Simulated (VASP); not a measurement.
# TlI (P1) in VASP: notebook

Runs on TlI. Level: LDA. Tasks: single point.

Program: VASP 6.6.1. These are calculated values, not measurements. Logs are shortened: lines on timing, memory, paths and dates and some standing lists are left out, and cuts for length are marked.

**1. The cell of the first run**

The typed cell holds 2 atoms: a = 4.064 Å, b = 4.063 Å, c = 4.063 Å, α = 89.99°, β = 89.97°, γ = 89.97°.

**2. Single point, LDA (atoms shaken by about 0.15 Å, then relaxed with the cell)**

Input file INCAR:

```
SYSTEM = TlI
PREC     = Accurate       ! precision mode
ENCUT    = 520            ! plane-wave cutoff, eV
EDIFF    = 1E-7           ! SCF threshold, eV
ISMEAR   = -1             ! smearing method
SIGMA    = 0.02           ! smearing width, eV
LREAL    = .False.        ! projectors in reciprocal space
LASPH    = .True.         ! aspherical terms in the spheres
NELM     = 100            ! most SCF steps
ALGO     = Normal         ! electronic algorithm
ISIF     = 2              ! what is computed and relaxed
LWAVE    = .False.        ! write WAVECAR
LCHARG   = .False.        ! write CHGCAR
NBANDS   = 17             ! bands
```

Input file KPOINTS:

```
Automatic mesh
0
Gamma
  5 5 5
  0 0 0
```

Input file POSCAR:

```
TlI
1.0
    4.0637273533      0.0011137854      0.0009201434
    0.0011137854      4.0634909090      0.0004965334
    0.0009201434      0.0004965334      4.0634610525
Tl I
1 1
Direct
    0.0125667057     -0.0097204236      0.0186755455
    0.5106787343      0.4892430936      0.5178174345
```

Potentials or basis: VASP PAW LDA potentials, release 64 (Tl_d, I).

On the command line:

```sh
cat potpaw_LDA.64/Tl_d/POTCAR potpaw_LDA.64/I/POTCAR > POTCAR
mpirun -np 1 vasp_std > vasp.out
```

OUTCAR:

```text
SYSTEM = TlI
   PREC = Accurate
   ENCUT = 520
   EDIFF = 1E-7
   ISMEAR = -1
   LREAL = .False.
   LASPH = .True.
   NELM = 100
   ISIF = 2

 ion  position               nearest neighbor table
   1  0.013  0.990  0.019-   2 3.51   2 3.51   2 3.51   2 3.52   2 3.52   2 3.52   2 3.52   2 3.53

   2  0.511  0.489  0.518-   1 3.51   1 3.51   1 3.51   1 3.52   1 3.52   1 3.52   1 3.52   1 3.53

  Warning from LATTYP: Got some problem with cell dimensions!
  Tried to take original basis but could not verify dimensions!
  LATTYP: Found a triclinic cell.
 ALAT       =     4.0634910920
 B/A-ratio  =     1.4138670180
 C/A-ratio  =     1.7319940566
 COS(alpha) =     0.0000375957
 COS(beta)  =     0.5775445836
 COS(gamma) =     0.7068923401

  Lattice vectors:

 A1 = (  -0.0011137854,  -4.0634909090,  -0.0004965334)
 A2 = (   4.0626135679,  -4.0623771236,   0.0004236100)
 A3 = (  -4.0639209953,  -4.0641081610,   4.0620443757)

Analysis of symmetry for initial positions (statically):
=====================================================================
 Subroutine PRICEL returns:
 Original cell was already a primitive cell.

 Routine SETGRP: Setting up the symmetry group for a
 triclinic supercell.

 Subroutine GETGRP returns: Found  1 space group operations
 (whereof  1 operations were pure point group operations)
 out of a pool of  2 trial point group operations.

The static configuration has the point symmetry C_1 .

Analysis of symmetry for dynamics (positions and initial velocities):
=====================================================================
 Subroutine PRICEL returns:
 Original cell was already a primitive cell.

 Routine SETGRP: Setting up the symmetry group for a
 triclinic supercell.

 Subroutine GETGRP returns: Found  1 space group operations
 (whereof  1 operations were pure point group operations)
 out of a pool of  2 trial point group operations.

The dynamic configuration has the point symmetry C_1 .

 Subroutine INISYM returns: Found  1 space group operations
 (whereof  1 operations are pure point group operations),
 and found     1 'primitive' translations

----------------------------------------------------------------------------------------

                                     Primitive cell

  volume of cell :      67.0996

  direct lattice vectors                    reciprocal lattice vectors
     4.063727353  0.001113785  0.000920143     0.246079532 -0.000067443 -0.000055715
[... 80 lines left out ...]
   ISPIN  =      1    spin polarized calculation?
   LNONCOLLINEAR =      F non collinear calculations
   LSORBIT =      F    spin-orbit coupling
   LASPH  =      T    aspherical Exc in radial PAW
   ENCUT  =  520.0 eV  38.22 Ry    6.18 a.u.   7.56  7.56  7.56*2*pi/ulx,y,z
   NELM   =    100;   NELMIN=  2; NELMDL= -5     # of ELM steps
   EDIFF  = 0.1E-06   stopping-criterion for ELM
   LREAL  =      F    real-space projection
   EDIFFG = 0.1E-05   stopping-criterion for IOM
   NSW    =      0    number of steps for IOM
   IBRION =     -1    ionic relax: 0-MD 1-quasi-New 2-CG
   NFREE  =      0    steps in history (QN), initial steepest desc. (CG)
   ISIF   =      2    stress and relaxation
   ISYM   =      2    0-nonsym 1-usesym 2-fastsym
   POTIM  = 0.5000    time-step for ionic-motion
   TEBEG  =    0.0;   TEEND  =   0.0 temperature during run
   PSTRESS=    0.0 pullay stress
   NELECT =      20.0000    total number of electrons
   NUPDOWN=      -1.0000    fix difference up-down
   EMIN   =  10.00;   EMAX   =-10.00  energy-range for DOS
   EFERMI =   0.00;   METHOD = LEGACY
   ISMEAR =    -1;   SIGMA  =   0.02  broadening in eV -4-tet -1-fermi 0-gaus
   EFERMI_NEDOS =   21; number of points for ismear=-14 and -15
   IALGO  =     38    algorithm
   IMIX   =      4    mixing-type and parameters
     AMIX     =   0.40;   BMIX     =  1.00
     AMIX_MAG =   1.60;   BMIX_MAG =  1.00
  volume/ion in A,a.u.               =      33.55       226.41
  Fermi-wavevector in a.u.,A,eV,Ry     =   1.093566  2.066539 16.271015  1.195886
  Thomas-Fermi vector in A             =   2.229853
   LORBIT       =      0    0 simple, 1 ext, 2 COOP (PROOUT), +10 PAW based schemes
   GGA     = CA    functional components
   LHFCALC =     F    Hartree Fock is set to
   AEXX    =    0.0000 exact exchange contribution
   IVDW    =     0    specifies the selected vdW correction
   LEPSILON=     F    determine dielectric tensor
   LRPA    =     F    only Hartree local field effects (RPA)
 non-spin polarized calculation
  energy-cutoff  :      520.00
  volume of cell :       67.10
 maximum number of plane-waves:      1839
 NGX is ok and might be reduce to    30
   NGX = 15   NGY = 15   NGZ = 15

 number of electron      20.0000000 magnetization

 Free energy of the ion-electron system (eV)
  ---------------------------------------------------
  ext. energy  EPLUGINS =         0.00000000
  ---------------------------------------------------
  free energy    TOTEN  =        -6.01857312 eV

  energy without entropy =       -6.01857312  energy(sigma->0) =       -6.01857312

 E-fermi :   4.7343     XC(G=0):  -9.5841

 val. band max:        4.2288135369   @ k =  -0.2000   0.2000   0.2000
 cond. band min:       5.9140275906   @ k =  -0.4000  -0.4000   0.4000
 fundamental gap:      1.6852140537
 Fermi energy:         4.7343448421

 k-point     1 :       0.0000    0.0000    0.0000
  band No.  band energies     occupation
      1      -8.0786      2.00000
      2      -6.1280      2.00000
      3      -6.1280      2.00000
      4      -5.9822      2.00000
      5      -5.9822      2.00000
      6      -5.9822      2.00000
[... 457 lines left out ...]
      4      -6.0014      2.00000
      5      -5.9942      2.00000
      6      -5.9718      2.00000
[... 9 lines left out ...]
     16      14.3890      0.00000
     17      15.0804      0.00000

 [... further k-points ...]
[... 5 lines left out ...]
  --------------------------------------------------------------------------------------
  -------------------------------------------------------------------------------------
  Total        0.0040773      0.0050122      0.0045108     -0.0023437     -0.0010081     -0.0019993
  in kB        0.0973551      0.1196786      0.1077083     -0.0559620     -0.0240716     -0.0477377
  external PRESSURE =       0.1082473 kB  Pullay stress =       0.0000000 kB

 VOLUME and BASIS-vectors are now :
 -----------------------------------------------------------------------------
  energy-cutoff  :      520.00
  volume of cell :       67.10
      direct lattice vectors                 reciprocal lattice vectors
     4.063727353  0.001113785  0.000920143     0.246079532 -0.000067443 -0.000055715
     0.001113785  4.063490909  0.000496533    -0.000067443  0.246093842 -0.000030056
     0.000920143  0.000496533  4.063461053    -0.000055715 -0.000030056  0.246095644

 POSITION                                       TOTAL-FORCE (eV/Angst)
 -----------------------------------------------------------------------------------
      0.05219      4.02402      0.07639        -0.003257     -0.001678     -0.001395
      2.07628      1.98886      2.10484         0.003257      0.001678      0.001395
 -----------------------------------------------------------------------------------
    total drift:                               -0.000149      0.000043      0.000076

  FREE ENERGIE OF THE ION-ELECTRON SYSTEM (eV)
  ---------------------------------------------------
  free  energy   TOTEN  =        -6.0185731228 eV

  energy  without entropy=       -6.0185731228  energy(sigma->0) =       -6.01857312
```

OSZICAR:

```text
N       E                     dE             d eps       ncg     rms          rms(c)
DAV:   1     0.901064505789E+02    0.90106E+02   -0.94169E+03  2174   0.101E+03
DAV:   2    -0.307667221395E+01   -0.93183E+02   -0.90465E+02  2645   0.212E+02
DAV:   3    -0.608679959758E+01   -0.30101E+01   -0.30025E+01  2485   0.333E+01
DAV:   4    -0.612521310870E+01   -0.38414E-01   -0.38410E-01  3097   0.397E+00
DAV:   5    -0.612575368504E+01   -0.54058E-03   -0.54057E-03  2613   0.358E-01    0.329E+00
DAV:   6    -0.603283373844E+01    0.92920E-01   -0.13208E-01  2251   0.202E+00    0.218E+00
DAV:   7    -0.601938307266E+01    0.13451E-01   -0.69472E-02  2488   0.128E+00    0.837E-01
DAV:   8    -0.601865406189E+01    0.72901E-03   -0.94355E-03  2273   0.636E-01    0.142E-01
DAV:   9    -0.601856851375E+01    0.85548E-04   -0.73854E-04  2424   0.192E-01    0.309E-02
DAV:  10    -0.601857130196E+01   -0.27882E-05   -0.60165E-05  2641   0.468E-02    0.182E-02
DAV:  11    -0.601857410201E+01   -0.28001E-05   -0.11945E-05  2505   0.205E-02    0.126E-02
DAV:  12    -0.601857315210E+01    0.94992E-06   -0.21380E-06  2250   0.837E-03    0.689E-03
DAV:  13    -0.601857312283E+01    0.29266E-07   -0.33282E-07  2431   0.294E-03
   1 F= -.60185731E+01 E0= -.60185731E+01  d E =-.684215E-12
```

It took 37 s on 1 thread of AMD EPYC 7R43 (Zen 3), shared host; peak memory 0.16 GiB.

What came out:

```
Free energy            : -6.0186 eV
Pressure               : 0.0 GPa
Largest force          : 0.004 eV/Å
Band gap on the k mesh : 1.69 eV, indirect (least direct gap 2.41 eV)
```

Forces on the atoms (eV/Å):
```
Tl  -0.003 -0.002 -0.001
I    0.003  0.002  0.001
```

Caveat: spin-orbit coupling is left out, which as a rule narrows the gap of such compounds by several tenths of an eV; an odd mesh through Γ misses points on the zone boundary, where band edges often lie.

**3. Single point, LDA**

Input file INCAR:

```
SYSTEM = TlI
PREC = Accurate ; ENCUT = 520
EDIFF = 1E-6 ; ISMEAR = -1
SIGMA = 0.02 ; LREAL = .FALSE.
LASPH = .TRUE. ; NELM = 100
ALGO = Normal ; ISIF = 2
LWAVE = .FALSE. ; LCHARG = .FALSE.
GGA = CA ; NBANDS = 17
```

Input file KPOINTS:

```
regular mesh
0
G
  5 5 5
  0 0 0
```

Input file POSCAR:

```
TlI
1.0
    4.0637939546      0.0011075344      0.0009149969
    0.0011075344      4.0635591593      0.0004939093
    0.0009149969      0.0004939093      4.0635295413
Tl I
1 1
Direct
    0.0125270816     -0.0097414730      0.0186582093
    0.5107183584      0.4892641430      0.5178347707
```

Potentials or basis: VASP PAW LDA potentials, release 64 (Tl_d, I).

On the command line:

```sh
cat potpaw_LDA.64/Tl_d/POTCAR potpaw_LDA.64/I/POTCAR > POTCAR
mpirun -np 1 vasp_std > vasp.out
```

It took 35 s on 1 thread of AMD EPYC 7R43 (Zen 3), shared host; peak memory 0.16 GiB.

The run converged. Its results:

```yaml
Free_energy: -6.0186 eV
Pressure: 0.0 GPa
Largest_force: 0.004 eV/Å
Band_gap_on_the_k_mesh: 1.69 eV, indirect (least direct gap 2.41 eV)
```

Forces on the atoms (eV/Å):
```
Tl  -0.003 -0.002 -0.001
I    0.003  0.002  0.001
```

Levels at points of the mesh, in eV from the valence-band top:
| k point | band 7 | band 8 | band 9 | band 10 | band 11 | band 12 | band 13 | band 14 |
| --- | --- | --- | --- | --- | --- | --- | --- | --- |
| (0.00, 0.00, 0.00) | -4.59 | -1.26 | -1.26 | -1.25 | 5.49 | 5.49 | 6.79 | 6.80 |

Caveat: spin-orbit coupling is left out, which as a rule narrows the gap of such compounds by several tenths of an eV; an odd mesh through Γ misses points on the zone boundary, where band edges often lie.
